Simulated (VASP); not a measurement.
# BaCa2As2 (P-3m1) in VASP: a series of runs

Runs on BaCa2As2. Level: PBE. Tasks: single point, relaxation of cell and atoms.

Everything below comes from runs of VASP 6.6.1. Logs are shortened: lines on timing, memory, paths and dates and some standing lists are left out, and cuts for length are marked.

## Step 1: The cell of the first run

The structure is trigonal, space group P-3m1 (No. 164). Conventional cell: a = 4.889 Å, b = 4.889 Å, c = 8.026 Å, α = 90.00°, β = 90.00°, γ = 120.00°. Ba (site symmetry -3m) has 6 As at 3.49 Å and 6 Ca at 4.05 Å within 4.6 Å. Within 3.9 Å of As (site symmetry 3m) lie 4 Ca at 2.95 to 3.07 Å and 3 Ba at 3.49 Å. Within 3.9 Å of Ca (site symmetry 3m) lie 4 As at 2.95 to 3.07 Å and 3 Ca at 3.59 Å.

## Step 2: Single point, PBE

File INCAR:

```
SYSTEM = BaCa2As2
  PREC = Accurate
  ENCUT = 520
  EDIFF = 1E-7
  ISMEAR = -1
  SIGMA = 0.05
  LREAL = .False.
  LASPH = .True.
  NELM = 80
  ALGO = Normal
  ISIF = 2
  LWAVE = .False.
  LCHARG = .False.
  GGA = PE
  NBANDS = 28
```

File KPOINTS:

```
regular mesh
0
Gamma
  5 5 3
  0 0 0
```

File POSCAR:

```
BaCa2As2
1.0
    4.8893293753      0.0000000029      0.0000000000
   -2.4446646901      4.2342834450      0.0000000000
    0.0000000000      0.0000000000      8.0256851217
Ba As Ca
1 2 2
Direct
    0.0000000000      0.0000000000      0.0000000000
    0.3333333333      0.6666666667      0.2556967382
    0.6666666667      0.3333333333      0.7443032618
    0.3333333333      0.6666666667      0.6377149301
    0.6666666667      0.3333333333      0.3622850699
```

Potentials or basis: VASP PAW PBE potentials, release 64 (Ba_sv, As, Ca_sv).

Launch:

```console
$ cat potpaw_PBE.64/Ba_sv/POTCAR potpaw_PBE.64/As/POTCAR potpaw_PBE.64/Ca_sv/POTCAR > POTCAR
$ mpirun -np 1 vasp_std > vasp.out
```

OUTCAR:

```text
SYSTEM = BaCa2As2
   PREC = Accurate
   ENCUT = 520
   EDIFF = 1E-7
   ISMEAR = -1
   LREAL = .False.
   LASPH = .True.
   NELM = 80
   ISIF = 2
   GGA = PE

 ion  position               nearest neighbor table
   1  0.000  0.000  0.000-   2 3.49   3 3.49   2 3.49   3 3.49   3 3.49   2 3.49
   2  0.333  0.667  0.256-   5 2.95   5 2.95   5 2.95   1 3.49   1 3.49   1 3.49
   3  0.667  0.333  0.744-   4 2.95   4 2.95   4 2.95   1 3.49   1 3.49   1 3.49
   4  0.333  0.667  0.638-   3 2.95   3 2.95   3 2.95
   5  0.667  0.333  0.362-   2 2.95   2 2.95   2 2.95

  LATTYP: Found a hexagonal cell.
 ALAT       =     4.8893293753
 C/A-ratio  =     1.6414695157

  Lattice vectors:

 A1 = (   4.8893293753,   0.0000000029,   0.0000000000)
 A2 = (  -2.4446646901,   4.2342834450,   0.0000000000)
 A3 = (   0.0000000000,   0.0000000000,   8.0256851217)

Analysis of symmetry for initial positions (statically):
=====================================================================
 Subroutine PRICEL returns:
 Original cell was already a primitive cell.

 Routine SETGRP: Setting up the symmetry group for a
 hexagonal supercell.

 Subroutine GETGRP returns: Found 12 space group operations
 (whereof 12 operations were pure point group operations)
 out of a pool of 24 trial point group operations.

The static configuration has the point symmetry D_3d.

Analysis of symmetry for dynamics (positions and initial velocities):
=====================================================================
 Subroutine PRICEL returns:
 Original cell was already a primitive cell.

 Routine SETGRP: Setting up the symmetry group for a
 hexagonal supercell.

 Subroutine GETGRP returns: Found 12 space group operations
 (whereof 12 operations were pure point group operations)
 out of a pool of 24 trial point group operations.

The dynamic configuration has the point symmetry D_3d.

 Subroutine INISYM returns: Found 12 space group operations
 (whereof 12 operations are pure point group operations),
 and found     1 'primitive' translations

----------------------------------------------------------------------------------------

                                     Primitive cell

  volume of cell :     166.1542

  direct lattice vectors                    reciprocal lattice vectors
     4.889329375  0.000000003  0.000000000     0.204527027  0.118083734  0.000000000
    -2.444664690  4.234283445  0.000000000    -0.000000000  0.236167468  0.000000000
     0.000000000  0.000000000  8.025685122     0.000000000  0.000000000  0.124599954

  length of vectors
     4.889329375  4.889329375  8.025685122     0.236167468  0.236167468  0.124599954

  position of ions in fractional coordinates (direct lattice)
     0.000000000  0.000000000  0.000000000
     0.333333333  0.666666667  0.255696738
     0.666666667  0.333333333  0.744303262
     0.333333333  0.666666667  0.637714930
     0.666666667  0.333333333  0.362285070

  ion indices of the primitive-cell ions
   primitive index   ion index
                 1           1
                 2           2
                 3           3
                 4           4
                 5           5

----------------------------------------------------------------------------------------

 KPOINTS: regular mesh

Automatic generation of k-mesh.
 Grid dimensions read from file:
 generate k-points for:    5    5    3

 Generating k-lattice:

  Cartesian coordinates                     Fractional coordinates (reciprocal lattice)
     0.040905405  0.023616747  0.000000000     0.200000000 -0.000000000  0.000000000
    -0.000000000  0.047233494  0.000000000     0.000000000  0.200000000  0.000000000
     0.000000000  0.000000000  0.041533318     0.000000000  0.000000000  0.333333333

  Length of vectors
     0.047233494  0.047233494  0.041533318

  Shift w.r.t. Gamma in fractional coordinates (k-lattice)
     0.000000000  0.000000000  0.000000000

 Subroutine IBZKPT returns following result:
 ===========================================

 Found     12 irreducible k-points:

 Following reciprocal coordinates:
            Coordinates               Weight
  0.000000  0.000000  0.000000      1.000000
  0.200000  0.000000  0.000000      6.000000
  0.400000 -0.000000  0.000000      6.000000
  0.200000  0.200000  0.000000      6.000000
  0.400000  0.200000  0.000000      6.000000
  0.000000  0.000000  0.333333      2.000000
  0.200000  0.000000  0.333333      6.000000
  0.000000  0.200000  0.333333      6.000000
  0.400000 -0.000000  0.333333      6.000000
  0.000000  0.400000  0.333333      6.000000
  0.200000  0.200000  0.333333     12.000000
  0.400000  0.200000  0.333333     12.000000
   k-points           NKPTS =     12   k-points in BZ     NKDIM =     12   number of bands    NBANDS=     28
   number of dos      NEDOS =    301   number of ions     NIONS =      5
   total plane-waves  NPLWV =  77760
   dimension x,y,z NGX =    36 NGY =   36 NGZ =   60
   dimension x,y,z NGXF=    72 NGYF=   72 NGZF=  120
   ions per type =               1   2   2
   NGX,Y,Z   is equivalent  to a cutoff of  12.24, 12.24, 12.43 a.u.
   NGXF,Y,Z  is equivalent  to a cutoff of  24.48, 24.48, 24.86 a.u.
 SYSTEM =  BaCa2As2
   PREC   = accura    normal or accurate (medium, high low for compatibility)
   ISTART =      0    job   : 0-new  1-cont  2-samecut
   ICHARG =      2    charge: 1-file 2-atom 10-const
   ISPIN  =      1    spin polarized calculation?
   LNONCOLLINEAR =      F non collinear calculations
   LSORBIT =      F    spin-orbit coupling
   LASPH  =      T    aspherical Exc in radial PAW
   ENCUT  =  520.0 eV  38.22 Ry    6.18 a.u.   9.09  9.09 14.92*2*pi/ulx,y,z
   NELM   =     80;   NELMIN=  2; NELMDL= -5     # of ELM steps
   EDIFF  = 0.1E-06   stopping-criterion for ELM
   LREAL  =      F    real-space projection
   EDIFFG = 0.1E-05   stopping-criterion for IOM
   NSW    =      0    number of steps for IOM
   IBRION =     -1    ionic relax: 0-MD 1-quasi-New 2-CG
   NFREE  =      0    steps in history (QN), initial steepest desc. (CG)
   ISIF   =      2    stress and relaxation
   ISYM   =      2    0-nonsym 1-usesym 2-fastsym
   POTIM  = 0.5000    time-step for ionic-motion
   TEBEG  =    0.0;   TEEND  =   0.0 temperature during run
   PSTRESS=    0.0 pullay stress
   NELECT =      40.0000    total number of electrons
   NUPDOWN=      -1.0000    fix difference up-down
   EMIN   =  10.00;   EMAX   =-10.00  energy-range for DOS
   EFERMI =   0.00;   METHOD = LEGACY
   ISMEAR =    -1;   SIGMA  =   0.05  broadening in eV -4-tet -1-fermi 0-gaus
   EFERMI_NEDOS =   21; number of points for ismear=-14 and -15
   IALGO  =     38    algorithm
   IMIX   =      4    mixing-type and parameters
     AMIX     =   0.40;   BMIX     =  1.00
     AMIX_MAG =   1.60;   BMIX_MAG =  1.00
  volume/ion in A,a.u.               =      33.23       224.25
  Fermi-wavevector in a.u.,A,eV,Ry     =   1.018414  1.924523 14.111516  1.037167
  Thomas-Fermi vector in A             =   2.151870
   LORBIT       =      0    0 simple, 1 ext, 2 COOP (PROOUT), +10 PAW based schemes
   GGA     = PE    functional components
   LHFCALC =     F    Hartree Fock is set to
   AEXX    =    0.0000 exact exchange contribution
   IVDW    =     0    specifies the selected vdW correction
   LEPSILON=     F    determine dielectric tensor
   LRPA    =     F    only Hartree local field effects (RPA)
 non-spin polarized calculation
  energy-cutoff  :      520.00
  volume of cell :      166.15
 maximum number of plane-waves:      4494
   NGX = 19   NGY = 19   NGZ = 29

 number of electron      39.9999998 magnetization

 Free energy of the ion-electron system (eV)
  ---------------------------------------------------
  ext. energy  EPLUGINS =         0.00000000
  ---------------------------------------------------
  free energy    TOTEN  =       -21.00655931 eV

  energy without entropy =      -21.00655924  energy(sigma->0) =      -21.00655927

 E-fermi :   2.4062     XC(G=0):  -8.4252

 val. band max:        1.6529554702   @ k =   0.0000   0.0000   0.0000
 cond. band min:       3.1638472422   @ k =   0.4000  -0.0000   0.0000
 fundamental gap:      1.5108917720
 Fermi energy:         2.4061832370

 k-point     1 :       0.0000    0.0000    0.0000
  band No.  band energies     occupation
      1     -38.4805      2.00000
      2     -38.4582      2.00000
      3     -25.4139      2.00000
      4     -19.5774      2.00000
      5     -19.5187      2.00000
      6     -19.5187      2.00000
[... 20 lines left out ...]
     27       6.0178      0.00000
     28       6.1243      0.00000

 k-point     2 :       0.2000    0.0000    0.0000
  band No.  band energies     occupation
      1     -38.4784      2.00000
      2     -38.4599      2.00000
      3     -25.4106      2.00000
      4     -19.5784      2.00000
      5     -19.5473      2.00000
      6     -19.5235      2.00000
[... 20 lines left out ...]
     27       5.8394      0.00000
     28       6.3689      0.00000

 k-point     3 :       0.4000   -0.0000    0.0000
  band No.  band energies     occupation
      1     -38.4738      2.00000
      2     -38.4639      2.00000
      3     -25.4054      2.00000
      4     -19.5803      2.00000
      5     -19.5729      2.00000
      6     -19.5306      2.00000
[... 20 lines left out ...]
     27       6.0713      0.00000
     28       6.3394      0.00000

 k-point     4 :       0.2000    0.2000    0.0000
  band No.  band energies     occupation
      1     -38.4749      2.00000
      2     -38.4629      2.00000
      3     -25.4064      2.00000
      4     -19.5799      2.00000
      5     -19.5666      2.00000
      6     -19.5324      2.00000
[... 206 lines left out ...]
     27       5.8690      0.00000
     28       6.5273      0.00000

 k-point    11 :       0.2000    0.2000    0.3333
  band No.  band energies     occupation
      1     -38.4749      2.00000
      2     -38.4629      2.00000
      3     -25.4064      2.00000
      4     -19.5799      2.00000
      5     -19.5665      2.00000
      6     -19.5325      2.00000
[... 20 lines left out ...]
     27       5.8835      0.00000
     28       6.3368      0.00000

 k-point    12 :       0.4000    0.2000    0.3333
  band No.  band energies     occupation
      1     -38.4711      2.00000
      2     -38.4665      2.00000
      3     -25.4037      2.00000
      4     -19.5792      2.00000
      5     -19.5778      2.00000
      6     -19.5385      2.00000
[... 20 lines left out ...]
     27       6.3359      0.00000
     28       6.3747      0.00000

------------------------ aborting loop because EDIFF is reached ----------------------------------------

  FORCE on cell =-STRESS in cart. coord.  units (eV):
  Direction    XX          YY          ZZ          XY          YZ          ZX
  --------------------------------------------------------------------------------------
  -------------------------------------------------------------------------------------
  Total        0.2700716      0.2700716      0.2336386      0.0000000      0.0000000     -0.0000000
  in kB        2.6042228      2.6042228      2.2529104      0.0000000      0.0000000     -0.0000000
  external PRESSURE =       2.4871187 kB  Pullay stress =       0.0000000 kB

 VOLUME and BASIS-vectors are now :
 -----------------------------------------------------------------------------
  energy-cutoff  :      520.00
  volume of cell :      166.15
      direct lattice vectors                 reciprocal lattice vectors
     4.889329375  0.000000003  0.000000000     0.204527027  0.118083734  0.000000000
    -2.444664690  4.234283445  0.000000000    -0.000000000  0.236167468  0.000000000
     0.000000000  0.000000000  8.025685122     0.000000000  0.000000000  0.124599954

 POSITION                                       TOTAL-FORCE (eV/Angst)
 -----------------------------------------------------------------------------------
      0.00000      0.00000      0.00000        -0.000000      0.000000      0.000000
     -0.00000      2.82286      2.05214         0.000000     -0.000000      0.018639
      2.44466      1.41143      5.97354        -0.000000      0.000000     -0.018639
     -0.00000      2.82286      5.11810         0.000000     -0.000000     -0.008771
      2.44466      1.41143      2.90759        -0.000000      0.000000      0.008771
 -----------------------------------------------------------------------------------
    total drift:                               -0.000000      0.000000     -0.000000

  FREE ENERGIE OF THE ION-ELECTRON SYSTEM (eV)
  ---------------------------------------------------
  free  energy   TOTEN  =       -21.0065593119 eV

  energy  without entropy=      -21.0065592358  energy(sigma->0) =      -21.00655927
```

Wall time 66 s (1 thread of AMD EPYC 7R13 (Zen 3), shared host); peak memory 0.26 GiB.

Results:

```
Free energy            : -21.0066 eV
Pressure               : 0.2 GPa
Largest force          : 0.019 eV/Å
Band gap on the k mesh : 1.51 eV, indirect (least direct gap 1.62 eV)
```

Forces in eV/Å, atoms in the order of the input:
```
Ba   0.000  0.000  0.000
As   0.000  0.000  0.019
As   0.000  0.000 -0.019
Ca   0.000  0.000 -0.009
Ca   0.000  0.000  0.009
```

Caveat: spin-orbit coupling is left out, which moves the levels of the heavy elements.

## Step 3: Relaxation of cell and atoms, PBE

This run uses another cell than the first one, of 34.77 Å³/atom, 1.046 times its volume.

File INCAR:

```
SYSTEM = BaCa2As2
PREC = Accurate
ENCUT = 600
EDIFF = 1E-7
ISMEAR = -1
SIGMA = 0.05
LREAL = .False.
LASPH = .True.
NELM = 80
ALGO = Normal
ISIF = 3
LWAVE = .False.
LCHARG = .False.
GGA = PE
IBRION = 2
NSW = 70
EDIFFG = -0.02
```

File KPOINTS:

```
Automatic mesh
0
Gamma
  5 5 3
  0 0 0
```

File POSCAR:

```
BaCa2As2
1.0
    4.8780964300      0.0000000000      0.0000000000
   -2.4390482200      4.2245554300      0.0000000000
    0.0000000000      0.0000000000      8.4360607800
Ba As Ca
1 2 2
Direct
    0.0000000000      0.0000000000      0.0000000000
    0.3333333300      0.6666666700      0.2752352800
    0.6666666700      0.3333333300      0.7247647200
    0.3333333300      0.6666666700      0.6227365000
    0.6666666700      0.3333333300      0.3772635000
```

Potentials or basis: VASP PAW PBE potentials, release 64 (Ba_sv, As, Ca_sv).

Launch:

```console
$ cat potpaw_PBE.64/Ba_sv/POTCAR potpaw_PBE.64/As/POTCAR potpaw_PBE.64/Ca_sv/POTCAR > POTCAR
$ mpirun -np 1 vasp_std > vasp.out
```

Run time: 9.4 min. Hardware: 1 thread of AMD EPYC 7R13 (Zen 3), shared host; peak memory 0.36 GiB.

It converged, with:

```yaml
Free_energy: -21.0086 eV
Relaxed_volume: 33.52 Å³/atom
Relaxed_cell: a = 4.897 Å, b = 4.897 Å, c = 8.071 Å, α = 90.00°, β = 90.00°, γ = 120.00°
Space_group_after_relaxing_to_0.05_Å: P-3m1 (No. 164)
Energy_gained_by_relaxing: 35.0 meV/atom
Ionic_steps: 8
Pressure_after_relaxing: 0.0 GPa
Largest_force_after_relaxing: 0.017 eV/Å
Band_gap_on_the_k_mesh: 1.53 eV, indirect (least direct gap 1.62 eV)
```

Forces in eV/Å, atoms in the order of the input:
```
Ba   0.000  0.000  0.000
As   0.000  0.000  0.012
As   0.000  0.000 -0.012
Ca   0.000  0.000  0.017
Ca   0.000  0.000 -0.017
```

Step by step:
| step | energy change (eV) | largest force (eV/Å) | pressure (GPa) | volume (Å³) |
| --- | --- | --- | --- | --- |
| 1 | 0.0000 | 0.6489 | -0.43 | 173.85 |
| 2 | -0.0651 | 0.5266 | -0.18 | 171.51 |
| 3 | -0.1581 | 0.1644 | 0.83 | 164.58 |
| 4 | -0.1589 | 0.1235 | 0.97 | 163.82 |
| 5 | -0.1690 | 0.0917 | -0.62 | 170.12 |
| 6 | -0.1748 | 0.0234 | -0.04 | 167.68 |
| 7 | -0.1748 | 0.0226 | -0.06 | 167.76 |
| 8 | -0.1752 | 0.0168 | -0.04 | 167.61 |

Final structure:
```
Ba As Ca
1.0
     4.89697    0.00000    0.00000
    -2.44849    4.24090    0.00000
     0.00000    0.00000    8.07057
Ba As Ca
1 2 2
Direct
  0.00000 0.00000 0.00000
  0.33333 0.66667 0.25642
  0.66667 0.33333 0.74358
  0.33333 0.66667 0.63675
  0.66667 0.33333 0.36325
```

Levels at points of the mesh, in eV from the valence-band top:
```csv
k point,band 17,band 18,band 19,band 20,band 21,band 22,band 23,band 24
"(0.00, 0.00, 0.00)",-0.50,-0.20,-0.20,0.00,1.83,2.52,2.52,3.09
```

Caveat: spin-orbit coupling is left out, which moves the levels of the heavy elements.
